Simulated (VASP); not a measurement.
# Sr3Mg (Pm-3m) in VASP: single point with PBEsol

Aim: the single point of Sr3Mg with PBEsol.

Program: VASP 6.6.1. These are calculated values, not measurements. Logs are shortened: lines on timing, memory, paths and dates and some standing lists are left out, and cuts for length are marked.

### 1 The cell of the first run

The structure is cubic, space group Pm-3m (No. 221). The conventional cell has a = 5.567 Å, b = 5.567 Å, c = 5.567 Å, α = 90.00°, β = 90.00°, γ = 90.00°. Sr (site symmetry 4/mmm) has 8 Sr at 3.94 Å and 4 Mg at 3.94 Å within 5.2 Å. Within 5.2 Å of Mg (site symmetry m-3m) lie 12 Sr at 3.94 Å.

### 2 Single point, PBEsol

INCAR reads:

```
  ALGO = Normal
  EDIFF = 1E-6
  ENCUT = 520
  GGA = PS
  ISIF = 2
  ISMEAR = -1
  LASPH = True
  LCHARG = False
  LREAL = False
  LWAVE = False
  NBANDS = 24
  NELM = 60
  PREC = Accurate
  SIGMA = 0.02
```

KPOINTS reads:

```
k-points
0
Gamma
  7 7 7
```

POSCAR reads:

```
Sr3Mg
1.0
    5.5670579144      0.0000000000      0.0000000000
    0.0000000000      5.5670579144      0.0000000000
    0.0000000000      0.0000000000      5.5670579144
Sr Mg
3 1
Direct
    0.5000000000      0.5000000000      0.0000000000
    0.0000000000      0.5000000000      0.5000000000
    0.5000000000      0.0000000000      0.5000000000
    0.0000000000      0.0000000000      0.0000000000
```

Potentials or basis: VASP PAW PBE potentials, release 64 (Sr_sv, Mg).

The run is started by

```bash
cat potpaw_PBE.64/Sr_sv/POTCAR potpaw_PBE.64/Mg/POTCAR > POTCAR
mpirun -np 1 vasp_std > vasp.out
```

OUTCAR:

```text
EDIFF = 1E-6
   ENCUT = 520
   GGA = PS
   ISIF = 2
   ISMEAR = -1
   LASPH = True
   LREAL = False
   NELM = 60
   PREC = Accurate

 ion  position               nearest neighbor table
   1  0.500  0.500  0.000-   2 3.94   3 3.94   4 3.94   2 3.94   3 3.94   3 3.94   4 3.94   3 3.94
                             2 3.94   4 3.94   2 3.94   4 3.94
   2  0.000  0.500  0.500-   1 3.94   3 3.94   4 3.94   1 3.94   4 3.94   3 3.94   4 3.94   4 3.94
                             1 3.94   3 3.94   1 3.94   3 3.94
   3  0.500  0.000  0.500-   1 3.94   2 3.94   4 3.94   1 3.94   4 3.94   1 3.94   2 3.94   1 3.94
                             2 3.94   4 3.94   4 3.94   2 3.94
   4  0.000  0.000  0.000-   1 3.94   2 3.94   3 3.94   2 3.94   3 3.94   1 3.94   2 3.94   2 3.94
                             1 3.94   3 3.94   3 3.94   1 3.94

  LATTYP: Found a simple cubic cell.
 ALAT       =     5.5670579144

  Lattice vectors:

 A1 = (   5.5670579144,   0.0000000000,   0.0000000000)
 A2 = (   0.0000000000,   5.5670579144,   0.0000000000)
 A3 = (   0.0000000000,   0.0000000000,   5.5670579144)

Analysis of symmetry for initial positions (statically):
=====================================================================
 Subroutine PRICEL returns:
 Original cell was already a primitive cell.

 Routine SETGRP: Setting up the symmetry group for a
 simple cubic supercell.

 Subroutine GETGRP returns: Found 48 space group operations
 (whereof 48 operations were pure point group operations)
 out of a pool of 48 trial point group operations.

The static configuration has the point symmetry O_h .

Analysis of symmetry for dynamics (positions and initial velocities):
=====================================================================
 Subroutine PRICEL returns:
 Original cell was already a primitive cell.

 Routine SETGRP: Setting up the symmetry group for a
 simple cubic supercell.

 Subroutine GETGRP returns: Found 48 space group operations
 (whereof 48 operations were pure point group operations)
 out of a pool of 48 trial point group operations.

The dynamic configuration has the point symmetry O_h .

 Subroutine INISYM returns: Found 48 space group operations
 (whereof 48 operations are pure point group operations),
 and found     1 'primitive' translations

----------------------------------------------------------------------------------------

                                     Primitive cell

  volume of cell :     172.5350

  direct lattice vectors                    reciprocal lattice vectors
     5.567057914  0.000000000  0.000000000     0.179628094  0.000000000  0.000000000
     0.000000000  5.567057914  0.000000000     0.000000000  0.179628094  0.000000000
     0.000000000  0.000000000  5.567057914     0.000000000  0.000000000  0.179628094

  length of vectors
     5.567057914  5.567057914  5.567057914     0.179628094  0.179628094  0.179628094

  position of ions in fractional coordinates (direct lattice)
     0.500000000  0.500000000  0.000000000
     0.000000000  0.500000000  0.500000000
     0.500000000  0.000000000  0.500000000
     0.000000000  0.000000000  0.000000000

  ion indices of the primitive-cell ions
   primitive index   ion index
                 1           1
                 2           2
                 3           3
                 4           4

----------------------------------------------------------------------------------------

 KPOINTS: k-points

Automatic generation of k-mesh.
 Grid dimensions read from file:
 generate k-points for:    7    7    7

 Generating k-lattice:

  Cartesian coordinates                     Fractional coordinates (reciprocal lattice)
     0.025661156  0.000000000  0.000000000     0.142857143  0.000000000  0.000000000
     0.000000000  0.025661156  0.000000000     0.000000000  0.142857143  0.000000000
     0.000000000  0.000000000  0.025661156     0.000000000  0.000000000  0.142857143

  Length of vectors
     0.025661156  0.025661156  0.025661156

  Shift w.r.t. Gamma in fractional coordinates (k-lattice)
     0.000000000  0.000000000  0.000000000

 Subroutine IBZKPT returns following result:
 ===========================================

 Found     20 irreducible k-points:

 Following reciprocal coordinates:
            Coordinates               Weight
  0.000000  0.000000  0.000000      1.000000
  0.142857  0.000000  0.000000      6.000000
  0.285714  0.000000  0.000000      6.000000
  0.428571  0.000000  0.000000      6.000000
  0.142857  0.142857  0.000000     12.000000
  0.285714  0.142857  0.000000     24.000000
[... 12 lines left out ...]
  0.428571  0.428571  0.285714     24.000000
  0.428571  0.428571  0.428571      8.000000
   k-points           NKPTS =     20   k-points in BZ     NKDIM =     20   number of bands    NBANDS=     24
   number of dos      NEDOS =    301   number of ions     NIONS =      4
   total plane-waves  NPLWV =  74088
   dimension x,y,z NGX =    42 NGY =   42 NGZ =   42
   dimension x,y,z NGXF=    84 NGYF=   84 NGZF=   84
   ions per type =               3   1
   NGX,Y,Z   is equivalent  to a cutoff of  12.54, 12.54, 12.54 a.u.
   NGXF,Y,Z  is equivalent  to a cutoff of  25.08, 25.08, 25.08 a.u.
 SYSTEM =  unknown system
   PREC   = accura    normal or accurate (medium, high low for compatibility)
   ISTART =      0    job   : 0-new  1-cont  2-samecut
   ICHARG =      2    charge: 1-file 2-atom 10-const
   ISPIN  =      1    spin polarized calculation?
   LNONCOLLINEAR =      F non collinear calculations
   LSORBIT =      F    spin-orbit coupling
   LASPH  =      T    aspherical Exc in radial PAW
   ENCUT  =  520.0 eV  38.22 Ry    6.18 a.u.  10.35 10.35 10.35*2*pi/ulx,y,z
   NELM   =     60;   NELMIN=  2; NELMDL= -5     # of ELM steps
   EDIFF  = 0.1E-05   stopping-criterion for ELM
   LREAL  =      F    real-space projection
   EDIFFG = 0.1E-04   stopping-criterion for IOM
   NSW    =      0    number of steps for IOM
   IBRION =     -1    ionic relax: 0-MD 1-quasi-New 2-CG
   NFREE  =      0    steps in history (QN), initial steepest desc. (CG)
   ISIF   =      2    stress and relaxation
   ISYM   =      2    0-nonsym 1-usesym 2-fastsym
   POTIM  = 0.5000    time-step for ionic-motion
   TEBEG  =    0.0;   TEEND  =   0.0 temperature during run
   PSTRESS=    0.0 pullay stress
   NELECT =      32.0000    total number of electrons
   NUPDOWN=      -1.0000    fix difference up-down
   EMIN   =  10.00;   EMAX   =-10.00  energy-range for DOS
   EFERMI =   0.00;   METHOD = LEGACY
   ISMEAR =    -1;   SIGMA  =   0.02  broadening in eV -4-tet -1-fermi 0-gaus
   EFERMI_NEDOS =   21; number of points for ismear=-14 and -15
   IALGO  =     38    algorithm
   IMIX   =      4    mixing-type and parameters
     AMIX     =   0.40;   BMIX     =  1.00
     AMIX_MAG =   1.60;   BMIX_MAG =  1.00
  volume/ion in A,a.u.               =      43.13       291.08
  Fermi-wavevector in a.u.,A,eV,Ry     =   0.933611  1.764268 11.859228  0.871629
  Thomas-Fermi vector in A             =   2.060330
   LORBIT       =      0    0 simple, 1 ext, 2 COOP (PROOUT), +10 PAW based schemes
   GGA     = PS    functional components
   LHFCALC =     F    Hartree Fock is set to
   AEXX    =    0.0000 exact exchange contribution
   IVDW    =     0    specifies the selected vdW correction
   LEPSILON=     F    determine dielectric tensor
   LRPA    =     F    only Hartree local field effects (RPA)
 non-spin polarized calculation
  energy-cutoff  :      520.00
  volume of cell :      172.54
 maximum number of plane-waves:      4697
 NGX is ok and might be reduce to    42
   NGX = 21   NGY = 21   NGZ = 21

 number of electron      32.0000000 magnetization

 Free energy of the ion-electron system (eV)
  ---------------------------------------------------
  ext. energy  EPLUGINS =         0.00000000
  ---------------------------------------------------
  free energy    TOTEN  =        -7.08651029 eV

  energy without entropy =       -7.07690490  energy(sigma->0) =       -7.08170760

 E-fermi :   1.7910     XC(G=0):  -7.8686

 val. band max:        1.7730503590   @ k =   0.4286   0.4286   0.2857
 cond. band min:       1.7934160890   @ k =   0.2857   0.2857   0.1429
 fundamental gap:      0.0203657300
 Fermi energy:         1.7909624385

 k-point     1 :       0.0000    0.0000    0.0000
  band No.  band energies     occupation
      1     -34.4102      2.00000
      2     -34.3681      2.00000
      3     -34.3681      2.00000
      4     -16.5701      2.00000
      5     -16.5701      2.00000
      6     -16.5701      2.00000
[... 16 lines left out ...]
     23       5.2888      0.00000
     24       5.2888      0.00000

 k-point     2 :       0.1429    0.0000    0.0000
  band No.  band energies     occupation
      1     -34.4083      2.00000
      2     -34.3700      2.00000
      3     -34.3681      2.00000
      4     -16.5618      2.00000
      5     -16.5618      2.00000
      6     -16.5573      2.00000
[... 16 lines left out ...]
     23       5.1025      0.00000
     24       5.3460      0.00000

 k-point     3 :       0.2857    0.0000    0.0000
  band No.  band energies     occupation
      1     -34.4033      2.00000
      2     -34.3749      2.00000
      3     -34.3681      2.00000
      4     -16.5404      2.00000
      5     -16.5404      2.00000
      6     -16.5206      2.00000
[... 16 lines left out ...]
     23       4.6907      0.00000
     24       4.7094      0.00000

 k-point     4 :       0.4286    0.0000    0.0000
  band No.  band energies     occupation
      1     -34.3974      2.00000
      2     -34.3809      2.00000
      3     -34.3681      2.00000
      4     -16.5185      2.00000
      5     -16.5185      2.00000
      6     -16.4661      2.00000
[... 16 lines left out ...]
     23       4.1105      0.00000
     24       4.3367      0.00000

 k-point     5 :       0.1429    0.1429    0.0000
  band No.  band energies     occupation
      1     -34.4066      2.00000
      2     -34.3708      2.00000
      3     -34.3691      2.00000
      4     -16.5672      2.00000
      5     -16.5534      2.00000
      6     -16.5333      2.00000
[... 16 lines left out ...]
     23       4.9433      0.00000
     24       5.3667      0.00000

 k-point     6 :       0.2857    0.1429    0.0000
  band No.  band energies     occupation
      1     -34.4018      2.00000
      2     -34.3752      2.00000
      3     -34.3694      2.00000
      4     -16.5547      2.00000
      5     -16.5315      2.00000
      6     -16.4952      2.00000
[... 16 lines left out ...]
     23       4.5457      0.00000
     24       4.9170      0.00000
[... 271 lines left out ...]
 k-point    17 :       0.2857    0.2857    0.2857
  band No.  band energies     occupation
      1     -34.3929      2.00000
      2     -34.3766      2.00000
      3     -34.3766      2.00000
      4     -16.6058      2.00000
      5     -16.4926      2.00000
      6     -16.4926      2.00000
[... 16 lines left out ...]
     23       4.5232      0.00000
     24       5.1080      0.00000

 k-point    18 :       0.4286    0.2857    0.2857
  band No.  band energies     occupation
      1     -34.3886      2.00000
      2     -34.3809      2.00000
      3     -34.3766      2.00000
      4     -16.6140      2.00000
      5     -16.5137      2.00000
      6     -16.5059      2.00000
[... 16 lines left out ...]
     23       4.5775      0.00000
     24       4.8460      0.00000

 k-point    19 :       0.4286    0.4286    0.2857
  band No.  band energies     occupation
      1     -34.3851      2.00000
      2     -34.3813      2.00000
      3     -34.3796      2.00000
      4     -16.6346      2.00000
      5     -16.5350      2.00000
      6     -16.5099      2.00000
[... 16 lines left out ...]
     23       4.5953      0.00000
     24       4.6616      0.00000

 k-point    20 :       0.4286    0.4286    0.4286
  band No.  band energies     occupation
      1     -34.3833      2.00000
      2     -34.3813      2.00000
      3     -34.3813      2.00000
      4     -16.6641      2.00000
      5     -16.5356      2.00000
      6     -16.5340      2.00000
[... 16 lines left out ...]
     23       4.3897      0.00000
     24       4.8492      0.00000

------------------------ aborting loop because EDIFF is reached ----------------------------------------

  FORCE on cell =-STRESS in cart. coord.  units (eV):
  Direction    XX          YY          ZZ          XY          YZ          ZX
  --------------------------------------------------------------------------------------
  -------------------------------------------------------------------------------------
  Total        0.0318602      0.0318602      0.0318602      0.0000000      0.0000000      0.0000000
  in kB        0.2958570      0.2958570      0.2958570      0.0000000      0.0000000      0.0000000
  external PRESSURE =       0.2958570 kB  Pullay stress =       0.0000000 kB

 VOLUME and BASIS-vectors are now :
 -----------------------------------------------------------------------------
  energy-cutoff  :      520.00
  volume of cell :      172.54
      direct lattice vectors                 reciprocal lattice vectors
     5.567057914  0.000000000  0.000000000     0.179628094  0.000000000  0.000000000
     0.000000000  5.567057914  0.000000000     0.000000000  0.179628094  0.000000000
     0.000000000  0.000000000  5.567057914     0.000000000  0.000000000  0.179628094

 POSITION                                       TOTAL-FORCE (eV/Angst)
 -----------------------------------------------------------------------------------
      2.78353      2.78353      0.00000         0.000000      0.000000      0.000000
      0.00000      2.78353      2.78353         0.000000      0.000000      0.000000
      2.78353      0.00000      2.78353         0.000000      0.000000      0.000000
      0.00000      0.00000      0.00000         0.000000      0.000000      0.000000
 -----------------------------------------------------------------------------------
    total drift:                                0.000000     -0.000000     -0.000000

  FREE ENERGIE OF THE ION-ELECTRON SYSTEM (eV)
  ---------------------------------------------------
  free  energy   TOTEN  =        -7.0865102917 eV

  energy  without entropy=       -7.0769049015  energy(sigma->0) =       -7.08170760
```

It took 58 s on 1 thread of Intel Xeon Platinum 8259CL at 2.50GHz (Skylake/Cascade Lake), shared host; peak memory 0.29 GiB.

Results:

* Free energy: -7.0865 eV
* Pressure: 0.0 GPa
* Band gap on the k mesh: zero (band 16 reaches 2.21 eV, above the bottom of band 17 at 1.77 eV)

Levels at points of the mesh, in eV from the Fermi level:
```csv
k point,band 12,band 13,band 14,band 15,band 16,band 17,band 18,band 19,band 20,band 21
"(0.00, 0.00, 0.00)",-18.07,-4.25,-1.29,-0.07,-0.07,0.72,0.72,0.72,1.03,1.03
```

Caveat: the PAW data sets were made with another functional, which shifts forces and pressure a little.
